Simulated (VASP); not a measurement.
# WS2 (Tungstenite) with PBE + D3(BJ): from relaxation to properties, part 3 of 9

How well does PBE + D3(BJ) reproduce what experiment finds for WS2 (Tungstenite)? The cell is relaxed first, and properties follow on it. The start is a cell from a database of measured crystal structures.

VASP 6.6.1, plane waves and PAW; the level of theory is named at each step.

So far, gap on the k-mesh (eV): step 2 (relaxing cell and atoms (PBE + D3(BJ))) 1.01. The relaxed cell has a = 3.149, c = 12.115 Å (conventional setting).

## (5) Bands along the symmetry lines (PBE + D3(BJ))

Level of this step: PBE with D3(BJ); plane waves and PAW (W, S) (VASP).

The mesh alone shows little of the dispersion and can miss band extrema, so KPOINTS_OPT adds a path through the symmetry points after the self-consistent cycle.

The input, INCAR:

```
SYSTEM = WS2
PREC = Accurate
ENCUT = 400
EDIFF = 1E-06
NELM = 100
ISMEAR = 0
SIGMA = 0.05
LREAL = .FALSE.
ALGO = Normal
GGA = PE
IVDW = 12
NBANDS = 34
LASPH = .TRUE.
LORBIT = 11
LWAVE = .FALSE.
LCHARG = .FALSE.
KPAR = 4
```

The input, POSCAR:

```
WS2
1.0
    3.1486605179      0.0000000000      0.0000000000
   -1.5743302589      2.7268199963      0.0000000000
    0.0000000000      0.0000000000     12.1150909766
W S
2 4
Direct
    0.3333333333      0.6666666667      0.2500000000
    0.6666666667      0.3333333333      0.7500000000
    0.3333333333      0.6666666667      0.6200982082
    0.6666666667      0.3333333333      0.1200982082
    0.3333333333      0.6666666667      0.8799017918
    0.6666666667      0.3333333333      0.3799017918
```

The input, KPOINTS:

```
Automatic mesh
0
Gamma
7 7 2
0 0 0
```

The input, KPOINTS_OPT:

```
Line mode
16
Line-mode
Reciprocal
  0.00000000   0.00000000   0.00000000 GAMMA
  0.50000000   0.00000000   0.00000000 M

  0.50000000   0.00000000   0.00000000 M
  0.33333333   0.33333333   0.00000000 K

  0.33333333   0.33333333   0.00000000 K
  0.00000000   0.00000000   0.00000000 GAMMA

  0.00000000   0.00000000   0.00000000 GAMMA
  0.00000000   0.00000000   0.50000000 A

  0.00000000   0.00000000   0.50000000 A
  0.50000000   0.00000000   0.50000000 L

  0.50000000   0.00000000   0.50000000 L
  0.33333333   0.33333333   0.50000000 H

  0.33333333   0.33333333   0.50000000 H
  0.00000000   0.00000000   0.50000000 A

  0.50000000   0.00000000   0.50000000 L
  0.50000000   0.00000000   0.00000000 M

  0.33333333   0.33333333   0.00000000 K
  0.33333333   0.33333333   0.50000000 H
```

Potentials, in the order of the species: W and S (PBE family, release 64).

Started as:

```console
mpirun -np 4 vasp_std
```

What it wrote:

```text
[... set-up lines as in an earlier step ...]
 entering main loop
       N       E                     dE             d eps       ncg     rms          rms(c)
DAV:   1     0.136031990493E+03    0.13603E+03   -0.13507E+04  1088   0.764E+02
DAV:   2    -0.392014267640E+02   -0.17523E+03   -0.16467E+03  1336   0.195E+02
DAV:   3    -0.499290880674E+02   -0.10728E+02   -0.10577E+02  1432   0.476E+01
DAV:   4    -0.500747752263E+02   -0.14569E+00   -0.14545E+00  1376   0.612E+00
DAV:   5    -0.500774797415E+02   -0.27045E-02   -0.27038E-02  1470   0.830E-01    0.404E+01
DAV:   6    -0.476872190180E+02    0.23903E+01   -0.45213E+00  1556   0.115E+01    0.171E+01
DAV:   7    -0.474148655558E+02    0.27235E+00   -0.16694E+00  1316   0.782E+00    0.947E+00
DAV:   8    -0.472829590814E+02    0.13191E+00   -0.30986E-01  1460   0.323E+00    0.151E+00
DAV:   9    -0.472805010179E+02    0.24581E-02   -0.45881E-02  1298   0.105E+00    0.757E-01
DAV:  10    -0.472782194629E+02    0.22816E-02   -0.14734E-02  1464   0.546E-01    0.331E-01
DAV:  11    -0.472779220634E+02    0.29740E-03   -0.12429E-03  1378   0.178E-01    0.144E-01
DAV:  12    -0.472779540218E+02   -0.31958E-04   -0.17594E-04  1306   0.706E-02    0.591E-02
DAV:  13    -0.472779603850E+02   -0.63632E-05   -0.17125E-05  1390   0.222E-02    0.203E-02
DAV:  14    -0.472779599305E+02    0.45451E-06   -0.26334E-06  1210   0.860E-03
   1 F= -.49904123E+02 E0= -.49904123E+02  d E =-.242943E-14
 Start KPOINTS_OPT (optional k-point list driver)
k-point batch [1-16\144]
       N       E                     dE             ncg
DAV:   1     0.347538451962E+04   -0.56833E+04     1088
DAV:   2     0.583674980167E+03   -0.28917E+04     1378
DAV:   3     0.403819916860E+03   -0.17986E+03     1400
DAV:   4     0.401333286222E+03   -0.24866E+01     1392
DAV:   5     0.401289361431E+03   -0.43925E-01     1424
DAV:   6     0.401288270894E+03   -0.10905E-02     1456
DAV:   7     0.401288239605E+03   -0.31289E-04     1440
DAV:   8     0.401288238712E+03   -0.89295E-06     1024
[...]
k-point batch [129-144\144]
       N       E                     dE             ncg
DAV:   1     0.299833362529E+04   -0.18443E+05     1088
DAV:   2     0.393353663017E+03   -0.26050E+04     1318
DAV:   3     0.236007924837E+03   -0.15735E+03     1430
DAV:   4     0.234058458674E+03   -0.19495E+01     1360
DAV:   5     0.234027855571E+03   -0.30603E-01     1464
DAV:   6     0.234027290047E+03   -0.56552E-03     1336
DAV:   7     0.234027276945E+03   -0.13101E-04     1464
DAV:   8     0.234027276648E+03   -0.29765E-06      920
```

Elapsed: 29 s, on 4 MPI ranks of Intel Xeon 6975P-C (Granite Rapids), shared host; peak memory 0.98 GiB.

Parts of OUTCAR (step 5):

```text
   k-points           NKPTS =     16   k-points in BZ     NKDIM =     16   number of bands    NBANDS=     34

   NELECT =      36.0000    total number of electrons

 E-fermi :   6.9286

 k-point     1 :       0.0000    0.0000    0.0000
  band No.  band energies     occupation
    ...
     14       4.4893      2.00000
     15       4.4893      2.00000
     16       5.2923      2.00000
     17       5.3734      2.00000
     18       6.6761      2.00000
     19       8.9635      0.00000
     20       8.9635      0.00000
     21       8.9785      0.00000
     22       8.9785      0.00000
     23       8.9796      0.00000
    ...

 Edisp (eV)   -2.62616

  Total       0.00175     0.00175     0.00850     0.00000     0.00000     0.00000
  in kB       0.02695     0.02695     0.13098     0.00000     0.00000     0.00000
  external pressure =        0.06 kB  Pullay stress =        0.00 kB

 POSITION                                       TOTAL-FORCE (eV/Angst)
 -----------------------------------------------------------------------------------
     -0.00000      1.81788      3.02877        -0.000000     -0.000000     -0.000000
      1.57433      0.90894      9.08632         0.000000     -0.000000     -0.000000
     -0.00000      1.81788      7.51255        -0.000000      0.000000      0.003642
      1.57433      0.90894      1.45500         0.000000     -0.000000      0.003642
     -0.00000      1.81788     10.66009         0.000000     -0.000000     -0.003642
      1.57433      0.90894      4.60254        -0.000000      0.000000     -0.003642
 -----------------------------------------------------------------------------------
    total drift:                               -0.000000      0.000000     -0.000000

  FREE ENERGIE OF THE ION-ELECTRON SYSTEM (eV)
  ---------------------------------------------------
  free  energy   TOTEN  =       -49.9041228870 eV

  energy  without entropy=      -49.9041228870  energy(sigma->0) =      -49.90412289

[... 8 parts as in an earlier step ...]

[... 8 further parts left out ...]
```

Spin-orbit coupling is off here; with elements this heavy it splits and shifts levels by tenths of an eV or more.

Numbers from this step:

```yaml
bands: 34
fermi_energy: 6.929 eV
pressure: 0.006163 GPa
least_gap_on_mesh_and_path: 0.8983 eV
least_direct_gap_on_mesh_and_path: 1.839 eV
conduction_bottom_at_k: 0.1778, 0.1778, 0
least_direct_gap_at_k: 0.3333, 0.3333, 0
```

Electronic bands along the path, in eV, zero at the valence-band top; v1 is the highest filled band, c1 the lowest empty one:

```csv
point,v4,v3,v2,v1,c1,c2,c3,c4
Γ,-2.19,-1.38,-1.30,0.00,2.29,2.29,2.30,2.30
0.53 of the way,-2.47,-1.98,-1.81,-1.60,1.33,1.78,2.05,2.32
M,-2.00,-1.78,-1.74,-1.56,2.27,2.33,2.54,2.88
0.47 of the way,-3.08,-2.62,-1.30,-1.00,1.96,2.09,2.65,2.79
K,-2.94,-2.94,-0.79,-0.55,1.29,1.29,1.90,3.28
0.53 of the way,-2.12,-1.79,-1.55,-1.52,0.94,1.83,1.95,2.11
Γ,-2.19,-1.38,-1.30,0.00,2.29,2.29,2.30,2.30
0.47 of the way,-2.20,-2.06,-0.76,-0.06,2.28,2.28,2.28,2.28
A,-2.22,-2.22,-0.30,-0.30,2.27,2.27,2.27,2.27
0.47 of the way,-2.34,-2.34,-1.45,-1.45,1.74,1.74,1.93,1.93
L,-1.87,-1.87,-1.65,-1.65,2.30,2.30,2.74,2.74
0.53 of the way,-2.96,-2.96,-1.07,-1.07,1.93,1.93,2.77,2.77
H,-3.18,-3.18,-0.69,-0.69,1.29,1.29,2.51,2.51
0.47 of the way,-2.15,-2.15,-1.56,-1.56,1.33,1.33,2.26,2.26
A,-2.22,-2.22,-0.30,-0.30,2.27,2.27,2.27,2.27
jump to L,-1.87,-1.87,-1.65,-1.65,2.30,2.30,2.74,2.74
0.53 of the way,-1.97,-1.78,-1.74,-1.58,2.28,2.32,2.60,2.85
M,-2.00,-1.78,-1.74,-1.56,2.27,2.33,2.54,2.88
jump to K,-2.94,-2.94,-0.79,-0.55,1.29,1.29,1.90,3.28
0.47 of the way,-3.03,-3.03,-0.77,-0.59,1.29,1.29,2.05,3.06
H,-3.18,-3.18,-0.69,-0.69,1.29,1.29,2.51,2.51
```

Of the projections kept (W, S), the largest for each band there; the rest of the weight can lie on other orbitals:

```
point      v4      v3      v2      v1      c1      c2      c3      c4
    Γ  W 0.60  S 0.90  W 0.86  W 0.72  W 0.55  W 0.55  S 0.58  S 0.58
    M  S 0.81  W 0.71  S 0.79  W 0.77  W 0.98  W 0.97  W 0.90  W 0.91
    K  S 0.65  S 0.65  W 0.84  W 0.81  W 0.95  W 0.95  W 0.82  W 0.80
    Γ  W 0.60  S 0.90  W 0.86  W 0.72  W 0.55  W 0.55  S 0.58  S 0.58
    A  W 0.59  W 0.59  W 0.66  W 0.66  W 0.53  W 0.53  W 0.53  W 0.53
    L  S 0.80  S 0.80  W 0.73  W 0.73  W 0.98  W 0.98  W 0.90  W 0.90
```

The path lowers the gap by 0.11 eV against the mesh alone, so a band edge lies off the mesh.

## (6) Density of states (PBE + D3(BJ))

A density of states needs more k-points than a total energy; ISMEAR = -5 takes tetrahedra, and LORBIT projects the states on the PAW spheres. The mesh is finer than in the run before.

INCAR: that of step 5 with these lines changed.

```diff
@@ -5,3 +5,3 @@
 NELM = 100
-ISMEAR = 0
+ISMEAR = -5
 SIGMA = 0.05
@@ -17 +17,2 @@
 KPAR = 4
+NEDOS = 2001
```

POSCAR is that of step 5.

The input, KPOINTS:

```
Automatic mesh
0
Gamma
10 10 3
0 0 0
```

Started as:

```console
mpirun -np 4 vasp_std
```

What it wrote:

```text
[... set-up lines as in an earlier step ...]
 entering main loop
       N       E                     dE             d eps       ncg     rms          rms(c)
DAV:   1     0.136445400924E+03    0.13645E+03   -0.13503E+04  1904   0.764E+02
DAV:   2    -0.387462068510E+02   -0.17519E+03   -0.16539E+03  2342   0.197E+02
DAV:   3    -0.499156013795E+02   -0.11169E+02   -0.11003E+02  2488   0.485E+01
DAV:   4    -0.500732297000E+02   -0.15763E+00   -0.15741E+00  2456   0.643E+00
DAV:   5    -0.500759587822E+02   -0.27291E-02   -0.27281E-02  2526   0.834E-01    0.404E+01
DAV:   6    -0.476860069988E+02    0.23900E+01   -0.45603E+00  2764   0.116E+01    0.171E+01
DAV:   7    -0.474134184284E+02    0.27259E+00   -0.16928E+00  2308   0.784E+00    0.947E+00
DAV:   8    -0.472813618213E+02    0.13206E+00   -0.31330E-01  2634   0.324E+00    0.151E+00
DAV:   9    -0.472787637473E+02    0.25981E-02   -0.45853E-02  2174   0.105E+00    0.765E-01
DAV:  10    -0.472764597526E+02    0.23040E-02   -0.14890E-02  2548   0.550E-01    0.330E-01
DAV:  11    -0.472761634952E+02    0.29626E-03   -0.12490E-03  2446   0.178E-01    0.143E-01
DAV:  12    -0.472761966700E+02   -0.33175E-04   -0.18207E-04  2266   0.713E-02    0.574E-02
DAV:  13    -0.472762021184E+02   -0.54484E-05   -0.16978E-05  2532   0.224E-02    0.207E-02
DAV:  14    -0.472762016263E+02    0.49210E-06   -0.25464E-06  2166   0.846E-03
   1 F= -.49902365E+02 E0= -.49902365E+02  d E =0.000000E+00
```

Run time: 14 s. Hardware: 4 MPI ranks; peak memory 0.91 GiB; 44 s of CPU time.

From OUTCAR (step 6):

```text
   k-points           NKPTS =     28   k-points in BZ     NKDIM =     28   number of bands    NBANDS=     34

   NELECT =      36.0000    total number of electrons

 E-fermi :   6.6871

 k-point     1 :       0.0000    0.0000    0.0000
  band No.  band energies     occupation
    ...
     14       4.4892      2.00000
     15       4.4892      2.00000
     16       5.2923      2.00000
     17       5.3732      2.00000
     18       6.6759      2.00000
     19       8.9634      0.00000
     20       8.9634      0.00000
     21       8.9787      0.00000
     22       8.9787      0.00000
     23       8.9795      0.00000
    ...

 Edisp (eV)   -2.62616

  Total       0.00238     0.00238     0.01933     0.00000    -0.00000     0.00000
  in kB       0.03673     0.03673     0.29771     0.00000    -0.00000     0.00000
  external pressure =        0.12 kB  Pullay stress =        0.00 kB

 POSITION                                       TOTAL-FORCE (eV/Angst)
 -----------------------------------------------------------------------------------
     -0.00000      1.81788      3.02877        -0.000000     -0.000000     -0.000000
      1.57433      0.90894      9.08632        -0.000000     -0.000000     -0.000000
     -0.00000      1.81788      7.51255        -0.000000      0.000000      0.002025
      1.57433      0.90894      1.45500         0.000000      0.000000      0.002025
     -0.00000      1.81788     10.66009        -0.000000     -0.000000     -0.002025
      1.57433      0.90894      4.60254         0.000000     -0.000000     -0.002025
 -----------------------------------------------------------------------------------
    total drift:                               -0.000000      0.000000     -0.000000

  FREE ENERGIE OF THE ION-ELECTRON SYSTEM (eV)
  ---------------------------------------------------
  free  energy   TOTEN  =       -49.9023645829 eV

  energy  without entropy=      -49.9023645829  energy(sigma->0) =      -49.90236458

[... 7 parts as in an earlier step ...]

[... 9 further parts left out ...]
```

Numbers from this step:

```yaml
irreducible_k_points: 28
fermi_energy: 6.687 eV
pressure: 0.01237 GPa
conduction_bottom_at_k: 0.2, 0.2, 0
least_direct_gap_at_k: 0.3, 0.3, 0
gap_on_the_k_mesh: 0.9733 eV
least_direct_gap_on_the_k_mesh: 2.153 eV
```

The density of states has structure finer than the step of the table below, so its rows give means over 0.5 eV, whole bins alone (the curve runs from -12.0 to 2.44 eV). Peaks (eV: height): total -4.08: 9.10, -2.85: 11.4, -1.54: 9.37, 2.15: 10.9; W d -4.08: 2.88, -2.85: 2.89, -1.54: 5.22, 2.15: 6.20; S p -4.08: 3.34, -2.85: 4.49, -2.27: 2.77, 2.15: 2.09; W p -5.17: 0.289, -4.08: 0.359, -2.85: 0.628, -2.27: 0.442; S s -5.17: 0.252, -4.80: 0.275, -2.99: 0.155, 2.15: 0.153.

States under -12.0 eV and over 2.4 eV are left out. The density of states by energy, zero at the valence-band top; means over each step; values in states/eV/cell:

| energy (eV) | total | W d | S p | W p | S s | W s |
| --- | --- | --- | --- | --- | --- | --- |
| -8.5 | 0 | 0 | 0 | 0 | 0 | 0 |
| -8.0 | 7.1e-4 | 1.1e-4 | 1.7e-4 | 2.0e-6 | 2.0e-5 | 1.1e-4 |
| -7.5 | 0.393 | 0.0577 | 0.108 | 0.00644 | 0.0121 | 0.0596 |
| -7.0 | 2.49 | 0.410 | 0.737 | 0.0716 | 0.0506 | 0.318 |
| -6.5 | 4.72 | 1.09 | 1.42 | 0.136 | 0.0743 | 0.399 |
| -6.0 | 4.09 | 0.981 | 1.35 | 0.152 | 0.0811 | 0.125 |
| -5.5 | 3.30 | 0.683 | 1.05 | 0.135 | 0.134 | 0.207 |
| -5.0 | 5.33 | 1.31 | 1.70 | 0.237 | 0.216 | 0.229 |
| -4.5 | 3.58 | 0.990 | 1.22 | 0.132 | 0.0918 | 0.0894 |
| -4.0 | 5.94 | 1.90 | 2.14 | 0.221 | 0.0657 | 0.0415 |
| -3.5 | 3.36 | 1.13 | 1.17 | 0.144 | 0.0326 | 0.0246 |
| -3.0 | 6.52 | 1.74 | 2.54 | 0.313 | 0.0994 | 0.0390 |
| -2.5 | 5.27 | 0.971 | 2.36 | 0.335 | 0.0743 | 0.0256 |
| -2.0 | 3.04 | 0.601 | 1.31 | 0.209 | 0.0335 | 0.0101 |
| -1.5 | 5.22 | 2.71 | 1.06 | 0.185 | 0.0485 | 0.0409 |
| -1.0 | 2.24 | 1.24 | 0.435 | 0.0475 | 0.0199 | 0.0233 |
| -0.5 | 0.373 | 0.202 | 0.0803 | 0.00325 | 0.0100 | 0.00828 |
| 0.0 | 0.0354 | 0.0194 | 0.00754 | 1.2e-4 | 0.00126 | 0.00112 |
| 0.5 | 0 | 0 | 0 | 0 | 0 | 0 |
| 1.0 | 0.379 | 0.191 | 0.0590 | 0.00382 | 0.00856 | 0.00136 |
| 1.5 | 2.95 | 1.72 | 0.416 | 0.0332 | 0.0440 | 0.0409 |
| 2.0 | 7.59 | 4.43 | 1.35 | 0.0831 | 0.0820 | 0.0588 |

The gap on this mesh is 0.97 eV, over the 0.90 eV of the band run, since this mesh misses a band edge. In the top eV of the valence band the largest shares in the PAW spheres are W d 56 % and S p 20 %; in the lowest eV of the conduction band, W d 58 % and S p 15 %. The rest lies in smaller channels or between the spheres.

(Part 3 of 9 ends here.)

[Lines on the potential files, build, host, timing and source positions are cut from VASP's logs without a mark.]

[Logs are printed without paths, hosts, clocks, repeated set-up lines and the standing remarks that a program may print on its own settings, such as how far it seeks lower states.]

[Hosts, paths, dates, database ids (printed as entryN), source tags and the programs' standing remarks are cut or masked in the printed files.]

[A measured line is paired with the nearest computed mode of its activity, which favours agreement.]

[In band tables of VASP the shares of atoms and orbitals are scaled to a sum of 1 inside the atoms' spheres.]
